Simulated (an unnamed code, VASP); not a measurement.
**Bi (Bismuth) in two plane-wave programs**

Aim: how closely do two programs agree when they are given the same cell, functional and k mesh? The structure shown is the end of the unnamed-code relaxation below.

Program: the unnamed code. Level of theory: plane waves, with VASP 6.6.1 beside it; PBEsol. Results are calculated unless marked as measured.

## 1. The starting structure

The structure is trigonal, space group R-3m (No. 166). The conventional cell has a = 4.707 Å, b = 4.707 Å, c = 11.086 Å, α = 90.00°, β = 90.00°, γ = 120.00°. Nearest to Bi lie 6 Bi at 3.13 to 3.45 Å.

## 2. The unnamed code: relaxation, PBEsol

The unnamed code runs on its PAW soft_1 files.

This run makes the geometry at which the two programs are then compared.

The input, input.yaml:

```yaml
crystal:
  lattice:
    - [2.3532820475, 1.3586680236, 3.7441388867]
    - [-2.3532820475, 1.3586680236, 3.7441388867]
    - [0.0, -2.7173360472, 3.7441388868]
  atoms:
    - { symbol: Bi, position: [0.2369449983, 0.2369449983, 0.2369449983] }
    - { symbol: Bi, position: [0.7630550017, 0.7630550017, 0.7630550017] }
  conventional_axes: [[1, -1, 0], [0, 1, -1], [1, 1, 1]]
kpoints:
  mp_grid: { grid: [12, 12, 12] }
hamiltonian:
  xc: pbesol
  pseudopotentials: { kind: paw, paw: { folder: soft_1 }, xc_functional: pbe }
scf:
  occupations: { method: methfessel_paxton, width: 0.2 }
output:
  forces: true
  stress: true
  eigenvalues: true
relax:
  adjacent_minimum: "off"
  f_tol: 0.001
  max_steps: 60
  cell: { stress_tol: 0.01, fix: [a, b, gamma] }
```

On the command line:

```sh
dft run input.yaml --threads 4 --pin off --max-ram 10240MiB --backend cpu --events-out ev --progress --plain --runs-dir out
```

Numbers of over 12 decimals in the logs are rounded to 6 here.

What it wrote:

```text
Engine: dft, aarch64-unknown-linux-gnu
Pseudopotentials: kind: paw
Pseudopotential: Bi, paw, valence charge 15, recommended cutoff 420 eV (normal), soft_1/Bi.paw
Functional definition: PBEsol
  exchange = pbesol_x
  correlation = pbesol_c
Crystal: 2 atoms, lattice volume = 71.827 Å³
Basis set: ecut = 420 eV, 1411 PW (Γ), exchange–correlation on 64×64×64 points (8 copies of the dense FFT grid, shifted against one another)
Bands: 19, of which v1, the nominal top of the filled ones, is band 15 counted from 1 (14 counted from 0)
Symmetry: 12 space group operations
Space group: R-3m (ITA 166), of the structure as read, at distance tolerance 4.2e-5 Å
k-points: 189 of 1728
Non-local potential: Bi, projectors of the file, l = 0: 2, l = 1: 2, l = 2: 2, l = 3: 1
PAW form: soft (Blöchl's): semilocal exchange-correlation on the pseudo side does not see the compensation charge
PAW frozen core: Bi, regenerated for the run's functional, and the local potential with it (the file was generated under x = pbe(κ = 0.804, μ = 0.219515), c = pbe(β = 0.066725))
PAW one-centre angular grid: Bi, 590 points (default); XC on 64 Gauss nodes
Initial density: superposition of atomic densities (chi_scale 0.1, normalization cell)
Initial wavefunctions: pseudopotential atomic-orbital guess
Functional: x = pbesol(κ = 0.804, μ = 0.123457), c = pbesol(β = 0.046)
SCF iter   1: F=—  HF=-24488.894488 eV  |F-HF|=—  |Δ(HF+E_count)|=         —  Δρ=1.03e-2  dr2=6.70e-2  ethr=3.10e-3  ⟨swp⟩=5.4  Hψ=17133  notcnv=0
preconditioner: auto → Kerker (q_TF=auto, 2.359 Å⁻¹)  [metal: Δε(μ)=0.030 eV  Ē_g=20.046 eV  σ=0.200 eV  W_gap=0.13  n_scr=14 (ndim 8)  ℏωp=24.0 eV  f_vac=0.000  D(μ)=0.28/eV (n_scr^D=0)]
SCF iter   2: F=—  HF=-24488.885561 eV  |F-HF|=—  |Δ(HF+E_count)|=   8.93e-3  S|Δr|=    0.00e0  Δρ=6.66e-3  dr2=2.84e-2  ethr=2.23e-4  ⟨swp⟩=1.0  Hψ=5103  notcnv=0
SCF iter   3: F=—  HF=-24488.882132 eV  |F-HF|=—  |Δ(HF+E_count)|=   3.43e-3  S|Δr|=    0.00e0  Δρ=7.79e-4  dr2=5.08e-4  ethr=9.47e-5  ⟨swp⟩=2.0  Hψ=6429  notcnv=0
SCF iter   4: F=—  HF=-24488.882090 eV  |F-HF|=—  |Δ(HF+E_count)|=   4.22e-5  S|Δr|=    0.00e0  Δρ=3.39e-4  dr2=8.97e-5  ethr=1.69e-6  ⟨swp⟩=2.0  Hψ=6429  notcnv=0
SCF iter   5: F=—  HF=-24488.882066 eV  |F-HF|=—  |Δ(HF+E_count)|=   2.42e-5  S|Δr|=    0.00e0  Δρ=1.05e-4  dr2=1.66e-5  ethr=2.99e-7  ⟨swp⟩=2.0  Hψ=5916  notcnv=0
SCF iter   6: F=—  HF=-24488.882070 eV  |F-HF|=—  |Δ(HF+E_count)|=   4.03e-6  S|Δr|=    0.00e0  Δρ=3.08e-5  dr2=1.31e-6  ethr=5.54e-8  ⟨swp⟩=2.0  Hψ=4177  notcnv=0
SCF iter   7: F=-24488.882070 eV  HF=-24488.882070 eV  |F-HF|=5.16e-9  |Δ(HF+E_count)|=   1.38e-7  S|Δr|=    0.00e0  Δρ=5.38e-6  dr2=4.99e-8  ethr=3.33e-10  ⟨swp⟩=3.0  Hψ=14730  notcnv=0
SCF 1 converged in 7 iterations: F = -24488.882070 eV  dr2 = 4.99e-8
  greatest PAW one-centre occupation: 0.988 electrons in one spin orbital (limit 2), on the Bi atom at site 1 (counted from 0), in its partial waves of l = 2
relax step   1: F+E_penalty+E_count = -24488.88206995 eV  Δ(F+E_penalty+E_count) = +0.000e0 eV  max|allowed force component| = 4.348e-2 eV/Å  Δτ_max = 0.0000 Å  P = -2.243 GPa  Ω = 71.827 Å³  fix = [a, b, gamma]  reactions: a -3.041, b -3.041 GPa  (7 SCF iters, dr2 threshold 1.00e-7 eV, accepted)
[...]
relax step   3: F+E_penalty+E_count = -24488.88377937 eV  Δ(F+E_penalty+E_count) = -3.277e-4 eV  max|allowed force component| = 1.998e-2 eV/Å  Δτ_max = 0.0046 Å  P = -1.824 GPa  Ω = 71.119 Å³  energy of the carried Pulay correction = +4.582e-5 eV  fix = [a, b, gamma]  reactions: a -2.704, b -2.704 GPa  (4 SCF iters, dr2 threshold 1.70e-7 eV, accepted)
[...]
relax step   4: F+E_penalty+E_count = -24488.88394176 eV  Δ(F+E_penalty+E_count) = -1.624e-4 eV  max|allowed force component| = 6.780e-3 eV/Å  Δτ_max = 0.0041 Å  P = -1.777 GPa  Ω = 70.933 Å³  energy of the carried Pulay correction = +5.791e-5 eV  fix = [a, b, gamma]  reactions: a -2.662, b -2.662 GPa  (4 SCF iters, dr2 threshold 2.49e-8 eV, accepted)
[...]
relax step   5: F+E_penalty+E_count = -24488.88395661 eV  Δ(F+E_penalty+E_count) = -1.485e-5 eV  max|allowed force component| = 1.541e-4 eV/Å  Δτ_max = 0.0017 Å  P = -1.774 GPa  Ω = 70.891 Å³  energy of the carried Pulay correction = +6.066e-5 eV  fix = [a, b, gamma]  reactions: a -2.659, b -2.659 GPa  (5 SCF iters, dr2 threshold 2.87e-9 eV, accepted)
[...]
relax step   6: F+E_penalty+E_count = -24488.88389598 eV  Δ(F+E_penalty+E_count) = +6.063e-5 eV  max|allowed force component| = 1.512e-4 eV/Å  Δτ_max = 0.0000 Å  P = -1.774 GPa  Ω = 70.891 Å³  fix = [a, b, gamma]  reactions: a -2.659, b -2.659 GPa  stress off target by 4.93e-3 GPa on what of the cell is left free  SCF on the basis re-selected at this cell (its energy is not comparable with the rows above)  (6 SCF iters)
basis re-selected at this cell: Δ(F+E_penalty+E_count) = +6.063e-5 eV, ΔP = -0.000 GPa vs the last step (what re-selecting the basis moved, of the pressure what is left beyond the Pulay correction that the steps carried, after the strain that the cell walked since its last selection, with what the two solves' SCF thresholds leave and, on support functions, any second-order correction that the steps lacked; it is no m [...]
SCF converged after 6 iterations
Stability not checked: this state was not tested for a lower state beside it, because cold or Methfessel-Paxton smearing, or corrected tetrahedra, fill the levels in a way that the test cannot read (fill_not_monotonic; see scf.lower_state_search)
Free energy (F): -24488.883896 eV
Harris-Foulkes:  -24488.883896 eV  (|F-HF|=3.64e-12)
Internal energy: -24488.886801 eV  (E = F + TS)
E sigma→0 (E₀):  -24488.884622 eV
Entropy (-TS):   0.002905 eV (1.453 meV/atom)
Fermi energy:    9.373438 eV
--- Per-component energies (eV) ---
  E_band       = -224.010125
  E_kinetic    = 507.426752
  E_local      = -2712.592945  (includes V_loc(G=0)·N_el)
  E_nonlocal   = 820.562363
  E_hartree    = 1006.497131
  E_xc         = -300.086250
  E_vxc        = -260.942357  (∫ρ·V_xc dr)
  E_paw        = -21018.998644  (= ΣΔE_a)
  E_vpaw       = -591.458590  (= ΣTr[D̂ρ^β])
  E_aug_tail   = 0.000401  (compensation charges beyond the density's cutoff)
  E_ewald      = -2791.875197
  E_core_change = 0.179589  (= ΣΔE_core)
  E_smearing   = 0.002905  (= −TS)
  E_closure    = 0.000000  (closes the sum)
  Σ components = -24488.883896   (vs F -24488.883896, Δ=0.00e0)
--- Forces (eV/Å), atoms counted from 1 ---
  atom   1  Bi     0.00000000    -0.00000000    -0.00015115
  atom   2  Bi    -0.00000000     0.00000000     0.00015115
  max |Σ_I F_I| component: 9.25e-18 eV/Å
--- Stress (GPa, compression-positive) ---
       -2.659216       0.000000      -0.000000
        0.000000      -2.659216       0.000000
       -0.000000       0.000000      -0.004931
  P = ⅓ Tr σ = -1.7745 GPa (-17.745 kbar)
--- Band table (eV; the first three rows and the last of 189) ---
  k-point 0: bands = [... 11 lower, 1.8967, 7.9740, 7.9740, 8.5596, 12.1058, 12.5374, 12.5374, 14.7522]
  k-point 1: bands = [... 11 lower, 1.7393, 7.9923, 8.0339, 8.5620, 11.9123, 12.2259, 12.3392, 14.5401]
  k-point 2: bands = [... 11 lower, 1.3095, 8.0493, 8.1803, 8.5785, 11.3371, 11.7076, 11.8484, 14.4259]
  k-point 188: bands = [... 11 lower, -0.5837, 8.2076, 8.6637, 8.6637, 9.5900, 9.6094, 9.6094, 16.9873]
--- Relaxed structure (5 steps of the walk, 5 accepted, 1 SCFs on fresh bases) ---
  F+E_penalty+E_count = -24488.88389598 eV   max|allowed force component| = 1.512e-4 eV/Å   (the final SCF, on the basis selected at the relaxed cell)
  cell:  # Å, volume = 70.8909 Å³
    - [2.353282, 1.358668, 3.695320]
    - [-2.353282, 1.358668, 3.695320]
    - [0, -2.717336, 3.695320]
  atoms:
    - { symbol: Bi, position: [0.237130, 0.237130, 0.237130] }
    - { symbol: Bi, position: [0.762870, 0.762870, 0.762870] }
```

It took 21 s on 4 threads of Arm Neoverse V1, shared host; peak memory 0.52 GiB.

In the SCF lines HF is the Harris–Foulkes energy and dr2 the Hartree energy of the density residual, in eV; the loop may stop once dr2 is under the threshold and the program's other checks hold. Hψ counts applications of the Hamiltonian.

## 3. VASP: single point, PBEsol, pair 1

The same cell, functional, mesh and smearing now go to VASP, with its own data sets.

Lines of VASP's logs that name or quote its potential files are left out.

The input, INCAR:

```
SYSTEM = Bi
PREC = Accurate
ENCUT = 500
EDIFF = 1E-06
NELM = 120
ISMEAR = 1
SIGMA = 0.2
LREAL = .FALSE.
ALGO = Normal
GGA = PS
NBANDS = 21
LORBIT = 11
LWAVE = .FALSE.
LCHARG = .FALSE.
ISIF = 2
LASPH = .TRUE.
GGA_COMPAT = .FALSE.
KPAR = 2
```

The input, POSCAR:

```
Bi
1.0
    2.3532820475      1.3586680236      3.6953198036
   -2.3532820475      1.3586680236      3.6953198036
    0.0000000000     -2.7173360472      3.6953198037
Bi
2
Direct
    0.2371296453      0.2371296453      0.2371296453
    0.7628703547      0.7628703547      0.7628703547
```

The input, KPOINTS:

```
Automatic mesh
0
Gamma
12 12 12
0 0 0
```

Potentials, in the order of the species: Bi_d (PBE family, release 64).

On the command line:

```sh
mpirun -np 2 vasp_std
```

What it wrote:

```text
[banner, memory and clock lines left out]
running    2 mpi-ranks, on    1 nodes
 distrk:  each k-point on    1 cores,    2 groups
 distr:  one band on    1 cores,    1 groups

 POSCAR found type information on POSCAR Bi
 POSCAR found :  1 types and       2 ions
|                                                                             |
|               ----> ADVICE to this user running VASP <----                  |
|                                                                             |
|     You enforced a specific xc type in the INCAR file but a different       |
|     [... a line on the potential file left out ...]
|     I HOPE YOU KNOW WHAT YOU ARE DOING!                                     |
|                                                                             |

 LDA part: xc-table for (Slater+PW92), standard interpolation
 POSCAR, INCAR and KPOINTS ok, starting setup
 FFT: planning ... GRIDC
 FFT: planning ... GRID_SOFT
 FFT: planning ... GRID
 WAVECAR not read
 entering main loop
       N       E                     dE             d eps       ncg     rms          rms(c)
DAV:   1     0.299828473293E+03    0.29983E+03   -0.16019E+04  7938   0.167E+03
DAV:   2     0.165634669961E+02   -0.28327E+03   -0.27733E+03  8028   0.438E+02
DAV:   3    -0.768912591732E+01   -0.24253E+02   -0.23929E+02  9396   0.145E+02
DAV:   4    -0.853131522487E+01   -0.84219E+00   -0.84158E+00  9435   0.298E+01
DAV:   5    -0.856983108395E+01   -0.38516E-01   -0.38515E-01 11198   0.570E+00    0.967E-01
DAV:   6    -0.856034351449E+01    0.94876E-02   -0.22079E-02 10189   0.171E+00    0.563E-01
DAV:   7    -0.855723911394E+01    0.31044E-02   -0.12698E-02 10201   0.136E+00    0.121E-01
DAV:   8    -0.855718126145E+01    0.57852E-04   -0.13168E-03  9271   0.469E-01    0.145E-02
DAV:   9    -0.855718514527E+01   -0.38838E-05   -0.55520E-05 11464   0.727E-02    0.689E-03
DAV:  10    -0.855718461226E+01    0.53300E-06   -0.28890E-06  8258   0.149E-02
   1 F= -.85571846E+01 E0= -.85581537E+01  d E =0.290737E-02
```

OUTCAR, selected parts (step 3):

```text
ion  position               nearest neighbor table
   1  0.237  0.237  0.237-   2 3.13   2 3.13   2 3.13   2 3.45   2 3.45   2 3.45
   2  0.763  0.763  0.763-   1 3.13   1 3.13   1 3.13   1 3.45   1 3.45   1 3.45

  LATTYP: Found a trigonal (rhomboedric) cell.
 ALAT       =     4.5868620695
 COS(alpha) =     0.4735627672

 Subroutine GETGRP returns: Found 12 space group operations
 (whereof 12 operations were pure point group operations)

The static configuration has the point symmetry D_3d.

 Found    189 irreducible k-points:

   k-points           NKPTS =    189   k-points in BZ     NKDIM =    189   number of bands    NBANDS=     21

   dimension x,y,z NGX =    36 NGY =   36 NGZ =   36
   dimension x,y,z NGXF=    72 NGYF=   72 NGZF=   72

   ENCUT  =  500.0 eV  36.75 Ry    6.06 a.u.   8.36  8.36  8.36*2*pi/ulx,y,z

   NELECT =      30.0000    total number of electrons

 k-points in reciprocal lattice and weights: Automatic mesh
   0.00000000  0.00000000  0.00000000       0.001
   0.08333333  0.00000000  0.00000000       0.003
   0.16666667 -0.00000000  0.00000000       0.003
   0.25000000  0.00000000  0.00000000       0.003
   0.33333333  0.00000000  0.00000000       0.003
   0.41666667 -0.00000000  0.00000000       0.003
   0.50000000  0.00000000  0.00000000       0.002
   0.08333333  0.08333333  0.00000000       0.003
   0.16666667  0.08333333  0.00000000       0.007
[...]
-0.41666667  0.50000000  0.41666667       0.003
   0.50000000  0.50000000  0.50000000       0.001

 average (electrostatic) potential at core
       1-104.4658       2-104.4658

 E-fermi :   5.9901

 k-point     1 :       0.0000    0.0000    0.0000
  band No.  band energies     occupation
    ...
     11      -6.9154      2.00000
     12      -1.4877      2.00000
     13       4.5898      2.00000
     14       4.5898      2.00000
     15       5.1758      2.00000
     16       8.7177     -0.00000
     17       9.1524     -0.00000
     18       9.1524     -0.00000
     19      11.3742      0.00000
     20      11.3742      0.00000
    ...

 k-point     2 :       0.0833    0.0000    0.0000
  band No.  band energies     occupation
    ...
     11      -6.8534      2.00000
     12      -1.6451      2.00000
     13       4.6081      2.00000
     14       4.6499      2.00000
     15       5.1781      2.00000
     16       8.5251     -0.00000
     17       8.8413     -0.00000
     18       8.9546     -0.00000
     19      11.1616      0.00000
     20      11.4412      0.00000
    ...

 k-point     3 :       0.1667   -0.0000    0.0000
  band No.  band energies     occupation
    ...
     11      -6.6688      2.00000
     12      -2.0748      2.00000
     13       4.6650      2.00000
     14       4.7965      2.00000
     15       5.1947      2.00000
     16       7.9521     -0.00000
     17       8.3227     -0.00000
     18       8.4647     -0.00000
     19      11.0467      0.00000
     20      11.7128      0.00000
    ...

  Total       -1.2045749     -1.2045749     -0.0306780      0.0000000      0.0000000      0.0000000
  in kB      -27.2241142    -27.2241142     -0.6933403      0.0000000      0.0000000      0.0000000
  external PRESSURE =     -18.3805229 kB  Pullay stress =       0.0000000 kB

  energy-cutoff  :      500.00
  volume of cell :       70.89
      direct lattice vectors                 reciprocal lattice vectors
     2.353282048  1.358668024  3.695319804     0.212469220  0.122669161  0.090204191
    -2.353282048  1.358668024  3.695319804    -0.212469220  0.122669161  0.090204191
     0.000000000 -2.717336047  3.695319804     0.000000000 -0.245338322  0.090204191

 POSITION                                       TOTAL-FORCE (eV/Angst)
 -----------------------------------------------------------------------------------
      0.00000      0.00000      2.62881         0.000000      0.000000      0.002219
      0.00000      0.00000      8.45715         0.000000     -0.000000     -0.002219
 -----------------------------------------------------------------------------------
    total drift:                                0.000000      0.000000      0.000000

  FREE ENERGIE OF THE ION-ELECTRON SYSTEM (eV)
  ---------------------------------------------------
  free  energy   TOTEN  =        -8.5571846123 eV

  energy  without entropy=       -8.5600919830  energy(sigma->0) =       -8.55815374

 total charge
# of ion       s       p       d       tot
------------------------------------------
    1        1.526   1.330   9.911  12.768
    2        1.526   1.330   9.911  12.768
--------------------------------------------------
tot          3.053   2.660  19.823  25.535

[... 3 further parts left out ...]
```

The run ends at a pressure of -1.84 GPa, with forces up to 0.0022 eV/Å.

## 4. Comparison

Known differences besides the potentials themselves: the cutoff is 420 eV in the unnamed code and 500 eV in VASP; the unnamed code makes its cores anew for this functional, VASP keeps those of its PBE data sets; the unnamed code's pressure holds a Pulay correction, VASP's none. Total energies have different zeros and are not compared.

Both answers:

```tsv
quantity	unnamed code	VASP	difference
pressure (GPa)	-1.77	-1.84	+0.06
```

The largest component of a force difference here is 2 meV/Å.

## 5. The unnamed code: relaxation, PBEsol

This run makes the geometry at which the two programs are then compared. The cell compared in this pair holds 67.63 Å³, against 70.89 Å³ for the pair before.

The structure compared here is the end of the unnamed-code relaxation.

input.yaml, the sections that differ from step 2:

```yaml
crystal:
  lattice:
    - [2.2814339068, 1.3171864803, 3.7285513234]
    - [-2.2814339068, 1.3171864803, 3.7285513234]
    - [0.0, -2.6343729605, 3.7285513234]
  atoms:
    - { symbol: Bi, position: [0.2379951249, 0.2379951262, 0.2379951249] }
    - { symbol: Bi, position: [0.7620048751, 0.7620048738, 0.7620048751] }
  conventional_axes: [[1, -1, 0], [0, 1, -1], [1, 1, 1]]
relax:
  adjacent_minimum: "off"
  f_tol: 0.001
  max_steps: 60
  cell: { stress_tol: 0.01, fix: [c, angles] }
# kpoints, hamiltonian, scf, output: as in step 2
```

On the command line:

```sh
dft run input.yaml --threads 4 --pin off --max-ram 10240MiB --backend cpu --events-out ev --progress --plain --runs-dir out
```

What it wrote:

```text
[...]
k-point 475: bands = [... 11 lower, -0.1018, 9.1540, 9.4985, 9.4985, 10.3917, 10.3917, 10.4291, 17.7503]
--- Relaxed structure (3 steps of the walk, 3 accepted, 1 SCFs on fresh bases) ---
[...]
cell:  # Å, volume = 67.6265 Å³
    - [2.288196, 1.321090, 3.728551]
    - [-2.288196, 1.321090, 3.728551]
    - [-2.262746794215774e-19, -2.642181, 3.728551]
  atoms:
    - { symbol: Bi, position: [0.238420, 0.238420, 0.238420] }
    - { symbol: Bi, position: [0.761580, 0.761580, 0.761580] }
[key lines of the parts left out:]
SCF converged after 6 iterations
Free energy (F): -24488.920081 eV
Fermi energy:    10.130300 eV
P = ⅓ Tr σ = 0.4366 GPa (4.366 kbar)
```

It took 31 s on 4 threads of Arm Neoverse V1, shared host; peak memory 0.76 GiB.

(Part 1 of 2 ends here.)

[Lines on the potential files, build, host, timing and source positions are cut from VASP's logs without a mark.]

[Logs are printed without paths, hosts, clocks, repeated set-up lines and the standing remarks that a program may print on its own settings, such as how far it seeks lower states.]

[Hosts, paths, dates, database ids (printed as entryN), source tags and the programs' standing remarks are cut or masked in the printed files.]

[VASP runs that did not converge can be left out without a line of their own.]
